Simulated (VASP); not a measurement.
## How precision settings and SCF solver change a VASP run on Na (Sodium)

How sensitive are energy and pressure of Na (Sodium) to the precision settings and SCF solver? The series runs use PBE. The precision settings tried: PREC = Low; PREC = Medium; PREC = Normal; PREC = Single; PREC = Accurate; LREAL = Auto; ADDGRID = .TRUE.; LASPH = .TRUE.. The SCF solver tried: ALGO = Normal; ALGO = Fast; ALGO = VeryFast; ALGO = All; ALGO = Damped; AMIX = 0.1, BMIX = 0.01; AMIX = 0.8; IMIX = 1, AMIX = 0.2. The start is a cell from a database of measured crystal structures.

Program: VASP 6.6.1. Level of theory: PBE; plane waves and PAW (Na_pv). Results are calculated unless marked as measured.

**1. The starting structure**

Symmetry: Im-3m, No. 229, cubic system. The conventional cell has a = 4.235 Å, b = 4.235 Å, c = 4.235 Å, α = 90.00°, β = 90.00°, γ = 90.00°. Nearest to Na lie 8 Na at 3.67 Å.

**2. Precision settings: PREC = Low**

PREC sets the FFT grids, and LREAL, ADDGRID and LASPH trade speed for accuracy. PBE, the usual starting point, adds the gradient of the density.

INCAR

```
SYSTEM = Na
PREC = Low
ENCUT = 400
EDIFF = 1E-06
NELM = 100
ISMEAR = -1
SIGMA = 0.05
LREAL = .FALSE.
ALGO = Normal
GGA = PE
NBANDS = 9
LORBIT = 11
LWAVE = .FALSE.
LCHARG = .FALSE.
KPAR = 2
ISIF = 2
```

POSCAR

```
Na
1.0
   -2.1175000000      2.1175000000      2.1175000000
    2.1175000000     -2.1175000000      2.1175000000
    2.1175000000      2.1175000000     -2.1175000000
Na
1
Direct
    0.0000000000      0.0000000000      0.0000000000
```

KPOINTS

```
Automatic mesh
0
Gamma
7 7 7
0 0 0
```

Potentials, in the order of the species: Na_pv (PBE family, release 64).

On the command line:

```
> mpirun -np 2 vasp_std
```

The log of the run:

```text
[banner, memory and clock lines left out]
running    2 mpi-ranks, on    1 nodes
 distrk:  each k-point on    1 cores,    2 groups
 distr:  one band on    1 cores,    1 groups

 POSCAR found type information on POSCAR Na
 POSCAR found :  1 types and       1 ions
 LDA part: xc-table for (Slater+PW92), standard interpolation
 POSCAR, INCAR and KPOINTS ok, starting setup
 FFT: planning ... GRIDC
 FFT: planning ... GRID_SOFT
 FFT: planning ... GRID
 WAVECAR not read
 entering main loop
       N       E                     dE             d eps       ncg     rms          rms(c)
DAV:   1     0.192271642047E+02    0.19227E+02   -0.34751E+03   360   0.537E+02
DAV:   2    -0.976558170007E+00   -0.20204E+02   -0.20155E+02   380   0.120E+02
DAV:   3    -0.131915923996E+01   -0.34260E+00   -0.34250E+00   451   0.198E+01
DAV:   4    -0.132118394209E+01   -0.20247E-02   -0.20246E-02   435   0.136E+00
DAV:   5    -0.132121373392E+01   -0.29792E-04   -0.29792E-04   434   0.149E-01BRMIX: very serious problems
 the old and the new charge density differ
BRMIX: very serious problems
 the old and the new charge density differ
 old charge density:     7.00000 new    6.99977
 old charge density:     7.00000 new    6.99977
    0.229E-01
DAV:   6    -0.132626498768E+01   -0.50513E-02   -0.57019E-04   474   0.303E-01    0.141E-01
DAV:   7    -0.132638801868E+01   -0.12303E-03   -0.10505E-03   406   0.336E-01    0.152E-02
DAV:   8    -0.132639765379E+01   -0.96351E-05   -0.38945E-05   468   0.111E-01    0.313E-03
DAV:   9    -0.132639953983E+01   -0.18860E-05   -0.79050E-07   280   0.132E-02    0.129E-03
DAV:  10    -0.132639962439E+01   -0.84569E-07   -0.19094E-07   204   0.653E-03
   1 F= -.13263996E+01 E0= -.13239633E+01  d E =-.487255E-02
```

Run time: 1.4 s. Hardware: 2 MPI ranks of Intel Xeon 6975P-C (Granite Rapids), shared host; peak memory 0.18 GiB; 1.5 s of CPU time.

Lines that name or quote the potential files are left out of all logs, and their timing lines are given in words.

OUTCAR, selected parts (step 2):

```text
ion  position               nearest neighbor table
   1  0.000  0.000  0.000-

  LATTYP: Found a body centered cubic cell.
 ALAT       =     4.2350000000

 Subroutine GETGRP returns: Found 48 space group operations
 (whereof 48 operations were pure point group operations)

The static configuration has the point symmetry O_h .

 Found     20 irreducible k-points:

   k-points           NKPTS =     20   k-points in BZ     NKDIM =     20   number of bands    NBANDS=      9

   dimension x,y,z NGX =    18 NGY =   18 NGZ =   18
   dimension x,y,z NGXF=    18 NGYF=   18 NGZF=   18

   ENCUT  =  400.0 eV  29.40 Ry    5.42 a.u.   5.98  5.98  5.98*2*pi/ulx,y,z

   NELECT =       7.0000    total number of electrons

 k-points in reciprocal lattice and weights: Automatic mesh
   0.00000000  0.00000000  0.00000000       0.003
   0.14285714  0.00000000  0.00000000       0.035
   0.28571429  0.00000000  0.00000000       0.035
   0.42857143  0.00000000  0.00000000       0.035
   0.14285714  0.14285714  0.00000000       0.070
   0.28571429  0.14285714 -0.00000000       0.140
   0.42857143  0.14285714 -0.00000000       0.070
   0.28571429  0.28571429  0.00000000       0.070
   0.14285714  0.14285714  0.14285714       0.023
[...]
-0.42857143 -0.42857143  0.28571429       0.023
  -0.42857143  0.42857143  0.42857143       0.017

 average (electrostatic) potential at core
       1 -50.4743

 E-fermi :   0.2139

 k-point     1 :       0.0000    0.0000    0.0000
  band No.  band energies     occupation
      1     -24.6606      2.00000
      2     -24.6606      2.00000
      3     -24.6561      2.00000
      4      -2.9629      2.00000
      5      11.8420      0.00000
      6      11.8607      0.00000
      7      11.8607      0.00000
      8      12.8200      0.00000
      9      12.8200      0.00000

 k-point     2 :       0.1429    0.0000    0.0000
  band No.  band energies     occupation
      1     -24.6650      2.00000
      2     -24.6605      2.00000
      3     -24.6600      2.00000
      4      -2.6100      2.00000
      5       8.8151      0.00000
      6      10.4484      0.00000
      7      10.8659      0.00000
      8      11.2724      0.00000
      9      11.9973      0.00000

 k-point     3 :       0.2857    0.0000    0.0000
  band No.  band energies     occupation
      1     -24.6781      2.00000
      2     -24.6656      2.00000
      3     -24.6604      2.00000
      4      -1.5653      2.00000
      5       5.3840      0.00000
      6       9.1355      0.00000
      7       9.8462      0.00000
      8      10.0600      0.00000
      9      11.1143      0.00000

  Total        0.0225187      0.0225187      0.0225187     -0.0000000     -0.0000000      0.0000000
  in kB        0.9500020      0.9500020      0.9500020     -0.0000000     -0.0000000      0.0000000
  external PRESSURE =       0.9500020 kB  Pullay stress =       0.0000000 kB

  energy-cutoff  :      400.00
  volume of cell :       37.98
      direct lattice vectors                 reciprocal lattice vectors
    -2.117500000  2.117500000  2.117500000     0.000000000  0.236127509  0.236127509
     2.117500000 -2.117500000  2.117500000     0.236127509  0.000000000  0.236127509
     2.117500000  2.117500000 -2.117500000     0.236127509  0.236127509  0.000000000

 POSITION                                       TOTAL-FORCE (eV/Angst)
 -----------------------------------------------------------------------------------
      0.00000      0.00000      0.00000         0.000000      0.000000     -0.000000
 -----------------------------------------------------------------------------------
    total drift:                               -0.000000     -0.000000      0.000000

  FREE ENERGIE OF THE ION-ELECTRON SYSTEM (eV)
  ---------------------------------------------------
  free  energy   TOTEN  =        -1.3263996244 eV

  energy  without entropy=       -1.3215270748  energy(sigma->0) =       -1.32396335

 total charge
# of ion       s       p       d       tot
------------------------------------------
    1        0.097   5.963   0.000   6.060

[... 3 further parts left out ...]
```

This run has no spin polarisation. Its electron count is odd, so without a moment it is a metal by construction. The k-mesh is coarse for a metal.

This step gave:

```
SCF cycles              : 10
electrons               : 7
bands                   : 9
irreducible k-points    : 20
symmetry operations     : 48
free energy (TOTEN)     : -1.326 eV
energy at zero smearing : -1.324 eV
Fermi energy            : 0.2139 eV
pressure                : 0.09500 GPa
metallic                : yes
```

The series starts at -1.3240 eV an atom and 0.10 GPa, after 10 cycles in 1.4 s.

**3. Precision settings: PREC = Medium**

Edit INCAR of step 2 so:

```diff
@@ -1,3 +1,3 @@
 SYSTEM = Na
-PREC = Low
+PREC = Medium
 ENCUT = 400
```

POSCAR is that of step 2.

KPOINTS is that of step 2.

On the command line:

```
> mpirun -np 2 vasp_std
```

The log of the run:

```text
[... set-up lines as in an earlier step ...]
 entering main loop
       N       E                     dE             d eps       ncg     rms          rms(c)
DAV:   1     0.192322479811E+02    0.19232E+02   -0.34750E+03   360   0.537E+02
DAV:   2    -0.970275446030E+00   -0.20203E+02   -0.20154E+02   380   0.120E+02
DAV:   3    -0.131299772193E+01   -0.34272E+00   -0.34262E+00   451   0.198E+01
DAV:   4    -0.131502110097E+01   -0.20234E-02   -0.20233E-02   435   0.137E+00
DAV:   5    -0.131505085811E+01   -0.29757E-04   -0.29757E-04   434   0.150E-01    0.209E-01
DAV:   6    -0.131595220899E+01   -0.90135E-03   -0.49873E-04   474   0.296E-01    0.139E-01
DAV:   7    -0.131576987943E+01    0.18233E-03   -0.97676E-04   383   0.334E-01    0.146E-02
DAV:   8    -0.131576516679E+01    0.47126E-05   -0.40247E-05   467   0.113E-01    0.287E-03
DAV:   9    -0.131576552343E+01   -0.35663E-06   -0.54075E-07   273   0.110E-02
   1 F= -.13157655E+01 E0= -.13133280E+01  d E =-.487506E-02
```

Elapsed: 1.2 s, on 2 MPI ranks; peak memory 0.19 GiB.

From OUTCAR (step 3):

```text
  Total       -0.0764220     -0.0764220     -0.0764220      0.0000000      0.0000000     -0.0000000
  in kB       -3.2240278     -3.2240278     -3.2240278      0.0000000      0.0000000     -0.0000000
  external PRESSURE =      -3.2240278 kB  Pullay stress =       0.0000000 kB

 POSITION                                       TOTAL-FORCE (eV/Angst)
 -----------------------------------------------------------------------------------
      0.00000      0.00000      0.00000         0.000000      0.000000      0.000000
 -----------------------------------------------------------------------------------
    total drift:                                0.000000      0.000000      0.000000

  FREE ENERGIE OF THE ION-ELECTRON SYSTEM (eV)
  ---------------------------------------------------
  free  energy   TOTEN  =        -1.3157655234 eV

  energy  without entropy=       -1.3108904616  energy(sigma->0) =       -1.31332799

[... 2 parts as in an earlier step ...]

[... 1 further part left out ...]
[key lines of the parts left out:]
E-fermi :   0.2064
```

Against the first of the series the energy moves by +10.64 meV an atom and the pressure by -0.42 GPa, after 9 cycles in 1.2 s.

**4. Precision settings: PREC = Normal**

Edit INCAR of step 3 so:

```diff
@@ -1,3 +1,3 @@
 SYSTEM = Na
-PREC = Medium
+PREC = Normal
 ENCUT = 400
```

POSCAR is that of step 3.

KPOINTS is that of step 3.

On the command line:

```
> mpirun -np 2 vasp_std
```

The log of the run:

```text
[... set-up lines as in an earlier step ...]
 entering main loop
       N       E                     dE             d eps       ncg     rms          rms(c)
DAV:   1     0.192338941385E+02    0.19234E+02   -0.34750E+03   360   0.537E+02
DAV:   2    -0.970099403520E+00   -0.20204E+02   -0.20155E+02   380   0.120E+02
DAV:   3    -0.131277637849E+01   -0.34268E+00   -0.34258E+00   451   0.198E+01
DAV:   4    -0.131480004552E+01   -0.20237E-02   -0.20236E-02   435   0.136E+00
DAV:   5    -0.131482981331E+01   -0.29768E-04   -0.29768E-04   434   0.150E-01    0.207E-01
DAV:   6    -0.131469142825E+01    0.13839E-03   -0.50845E-04   458   0.294E-01    0.139E-01
DAV:   7    -0.131453740673E+01    0.15402E-03   -0.10326E-03   381   0.342E-01    0.148E-02
DAV:   8    -0.131452964106E+01    0.77657E-05   -0.43480E-05   453   0.117E-01    0.288E-03
DAV:   9    -0.131452959898E+01    0.42086E-07   -0.41007E-07   251   0.926E-03
   1 F= -.13145296E+01 E0= -.13120922E+01  d E =-.487489E-02
```

Elapsed: 1.2 s, on 2 MPI ranks; peak memory 0.2 GiB.

From OUTCAR (step 4):

```text
  Total       -0.0982199     -0.0982199     -0.0982199      0.0000000     -0.0000000      0.0000000
  in kB       -4.1436188     -4.1436188     -4.1436188      0.0000000     -0.0000000      0.0000000
  external PRESSURE =      -4.1436188 kB  Pullay stress =       0.0000000 kB

 POSITION                                       TOTAL-FORCE (eV/Angst)
 -----------------------------------------------------------------------------------
      0.00000      0.00000      0.00000        -0.000000      0.000000      0.000000
 -----------------------------------------------------------------------------------
    total drift:                                0.000000     -0.000000      0.000000

  FREE ENERGIE OF THE ION-ELECTRON SYSTEM (eV)
  ---------------------------------------------------
  free  energy   TOTEN  =        -1.3145295990 eV

  energy  without entropy=       -1.3096547062  energy(sigma->0) =       -1.31209215

[... 2 parts as in an earlier step ...]

[... 1 further part left out ...]
[key lines of the parts left out:]
E-fermi :   0.2081
```

Against the first of the series the energy moves by +11.87 meV an atom and the pressure by -0.51 GPa, after 9 cycles in 1.2 s.

**5. Precision settings: PREC = Single**

Edit INCAR of step 4 so:

```diff
@@ -1,3 +1,3 @@
 SYSTEM = Na
-PREC = Normal
+PREC = Single
 ENCUT = 400
```

POSCAR is that of step 4.

KPOINTS is that of step 4.

On the command line:

```
> mpirun -np 2 vasp_std
```

The log of the run:

```text
[... set-up lines as in an earlier step ...]
 entering main loop
       N       E                     dE             d eps       ncg     rms          rms(c)
DAV:   1     0.192322767012E+02    0.19232E+02   -0.34750E+03   360   0.537E+02
DAV:   2    -0.970271840692E+00   -0.20203E+02   -0.20154E+02   380   0.120E+02
DAV:   3    -0.131299697731E+01   -0.34273E+00   -0.34263E+00   451   0.198E+01
DAV:   4    -0.131502045005E+01   -0.20235E-02   -0.20234E-02   435   0.137E+00
DAV:   5    -0.131505020907E+01   -0.29759E-04   -0.29759E-04   434   0.150E-01    0.209E-01
DAV:   6    -0.131595653293E+01   -0.90632E-03   -0.49954E-04   474   0.295E-01    0.139E-01
DAV:   7    -0.131577438752E+01    0.18215E-03   -0.97640E-04   383   0.334E-01    0.146E-02
DAV:   8    -0.131576975075E+01    0.46368E-05   -0.40460E-05   467   0.113E-01    0.287E-03
DAV:   9    -0.131577012423E+01   -0.37348E-06   -0.52513E-07   249   0.108E-02
   1 F= -.13157701E+01 E0= -.13133326E+01  d E =-.487505E-02
```

Run time: 1.2 s. Hardware: 2 MPI ranks; peak memory 0.18 GiB; 1.4 s of CPU time.

From OUTCAR (step 5):

```text
  Total       -0.0763282     -0.0763282     -0.0763282      0.0000000     -0.0000000      0.0000000
  in kB       -3.2200705     -3.2200705     -3.2200705      0.0000000     -0.0000000      0.0000000
  external PRESSURE =      -3.2200705 kB  Pullay stress =       0.0000000 kB

 POSITION                                       TOTAL-FORCE (eV/Angst)
 -----------------------------------------------------------------------------------
      0.00000      0.00000      0.00000         0.000000     -0.000000      0.000000
 -----------------------------------------------------------------------------------
    total drift:                               -0.000000      0.000000      0.000000

  FREE ENERGIE OF THE ION-ELECTRON SYSTEM (eV)
  ---------------------------------------------------
  free  energy   TOTEN  =        -1.3157701242 eV

  energy  without entropy=       -1.3108950768  energy(sigma->0) =       -1.31333260

[... 2 parts as in an earlier step ...]

[... 1 further part left out ...]
[key lines of the parts left out:]
E-fermi :   0.2065
```

Against the first of the series the energy moves by +10.63 meV an atom and the pressure by -0.42 GPa, after 9 cycles in 1.2 s.

**6. Precision settings: PREC = Accurate**

Edit INCAR of step 5 so:

```diff
@@ -1,3 +1,3 @@
 SYSTEM = Na
-PREC = Single
+PREC = Accurate
 ENCUT = 400
```

POSCAR is that of step 5.

KPOINTS is that of step 5.

On the command line:

```
> mpirun -np 2 vasp_std
```

The log of the run:

```text
[... set-up lines as in an earlier step ...]
 entering main loop
       N       E                     dE             d eps       ncg     rms          rms(c)
DAV:   1     0.192340064870E+02    0.19234E+02   -0.34750E+03   360   0.537E+02
DAV:   2    -0.969865898084E+00   -0.20204E+02   -0.20155E+02   380   0.120E+02
DAV:   3    -0.131254261737E+01   -0.34268E+00   -0.34258E+00   451   0.198E+01
DAV:   4    -0.131456606610E+01   -0.20234E-02   -0.20233E-02   435   0.136E+00
DAV:   5    -0.131459582786E+01   -0.29762E-04   -0.29762E-04   434   0.149E-01    0.207E-01
DAV:   6    -0.131435272214E+01    0.24311E-03   -0.51242E-04   458   0.294E-01    0.139E-01
DAV:   7    -0.131419419969E+01    0.15852E-03   -0.10300E-03   381   0.342E-01    0.148E-02
DAV:   8    -0.131418611349E+01    0.80862E-05   -0.43614E-05   453   0.117E-01    0.287E-03
DAV:   9    -0.131418603547E+01    0.78028E-07   -0.41282E-07   253   0.938E-03
   1 F= -.13141860E+01 E0= -.13117486E+01  d E =-.487496E-02
```

It took 1.2 s on 2 MPI ranks; peak memory 0.23 GiB; 1.5 s of CPU time.

Parts of OUTCAR (step 6):

```text
  Total       -0.0959704     -0.0959704     -0.0959704      0.0000000     -0.0000000      0.0000000
  in kB       -4.0487195     -4.0487195     -4.0487195      0.0000000     -0.0000000      0.0000000
  external PRESSURE =      -4.0487195 kB  Pullay stress =       0.0000000 kB

 POSITION                                       TOTAL-FORCE (eV/Angst)
 -----------------------------------------------------------------------------------
      0.00000      0.00000      0.00000         0.000000      0.000000      0.000000
 -----------------------------------------------------------------------------------
    total drift:                                0.000000      0.000000     -0.000000

  FREE ENERGIE OF THE ION-ELECTRON SYSTEM (eV)
  ---------------------------------------------------
  free  energy   TOTEN  =        -1.3141860355 eV

  energy  without entropy=       -1.3093110742  energy(sigma->0) =       -1.31174855

[... 2 parts as in an earlier step ...]

[... 1 further part left out ...]
[key lines of the parts left out:]
E-fermi :   0.2079
```

Against the first of the series the energy moves by +12.21 meV an atom and the pressure by -0.50 GPa, after 9 cycles in 1.2 s.

**7. Precision settings: LREAL = Auto**

Edit INCAR of step 6 so:

```diff
@@ -7,3 +7,3 @@
 SIGMA = 0.05
-LREAL = .FALSE.
+LREAL = Auto
 ALGO = Normal
```

POSCAR is that of step 6.

KPOINTS is that of step 6.

On the command line:

```
> mpirun -np 2 vasp_std
```

The log of the run:

```text
[banner, memory and clock lines left out]
running    2 mpi-ranks, on    1 nodes
[...]
|                                                                             |
|               ----> ADVICE to this user running VASP <----                  |
|                                                                             |
|     You have a (more or less) 'small supercell' and for smaller cells       |
|     it is recommended to use the reciprocal-space projection scheme!        |
|     The real-space optimization is not efficient for small cells and it     |
|     is also less accurate ...                                               |
|     Therefore, set LREAL=.FALSE. in the INCAR file.                         |
|                                                                             |

 LDA part: xc-table for (Slater+PW92), standard interpolation
 POSCAR, INCAR and KPOINTS ok, starting setup
[...]
entering main loop
       N       E                     dE             d eps       ncg     rms          rms(c)
DAV:   1     0.192345565428E+02    0.19235E+02   -0.34750E+03   360   0.537E+02
DAV:   2    -0.969960907363E+00   -0.20205E+02   -0.20156E+02   380   0.120E+02
DAV:   3    -0.131264330000E+01   -0.34268E+00   -0.34258E+00   451   0.198E+01
DAV:   4    -0.131466691425E+01   -0.20236E-02   -0.20235E-02   435   0.136E+00
DAV:   5    -0.131469667851E+01   -0.29764E-04   -0.29764E-04   434   0.149E-01    0.207E-01
DAV:   6    -0.131445366406E+01    0.24301E-03   -0.51295E-04   459   0.295E-01    0.139E-01
DAV:   7    -0.131429535835E+01    0.15831E-03   -0.10304E-03   381   0.343E-01    0.148E-02
DAV:   8    -0.131428725429E+01    0.81041E-05   -0.43682E-05   453   0.117E-01    0.287E-03
DAV:   9    -0.131428717653E+01    0.77762E-07   -0.41311E-07   251   0.939E-03
   1 F= -.13142872E+01 E0= -.13118497E+01  d E =-.487490E-02
```

It took 1.6 s on 2 MPI ranks; peak memory 0.23 GiB; 1.9 s of CPU time.

OUTCAR, selected parts (step 7):

```text
  Total       -0.0959333     -0.0959333     -0.0959333      0.0000000      0.0000000      0.0000000
  in kB       -4.0471539     -4.0471539     -4.0471539      0.0000000      0.0000000      0.0000000
  external PRESSURE =      -4.0471539 kB  Pullay stress =       0.0000000 kB

  FREE ENERGIE OF THE ION-ELECTRON SYSTEM (eV)
  ---------------------------------------------------
  free  energy   TOTEN  =        -1.3142871765 eV

  energy  without entropy=       -1.3094122723  energy(sigma->0) =       -1.31184972

[... 3 parts as in an earlier step ...]

[... 1 further part left out ...]
[key lines of the parts left out:]
E-fermi :   0.2079
```

Against PREC = Accurate, on which this run builds, the energy moves by -0.10 meV an atom while the pressure stays within 0.01 GPa, after 9 cycles in 1.6 s.

[end of part 1 of 3]

[Lines on the potential files, build, host, timing and source positions are cut from VASP's logs without a mark.]

[Logs are printed without paths, hosts, clocks, repeated set-up lines and the standing remarks that a program may print on its own settings, such as how far it seeks lower states.]

[Hosts, paths, dates, database ids (printed as entryN), source tags and the programs' standing remarks are cut or masked in the printed files.]

[A measured line is paired with the nearest computed mode of its activity, which favours agreement.]

[In band tables of VASP the shares of atoms and orbitals are scaled to a sum of 1 inside the atoms' spheres.]
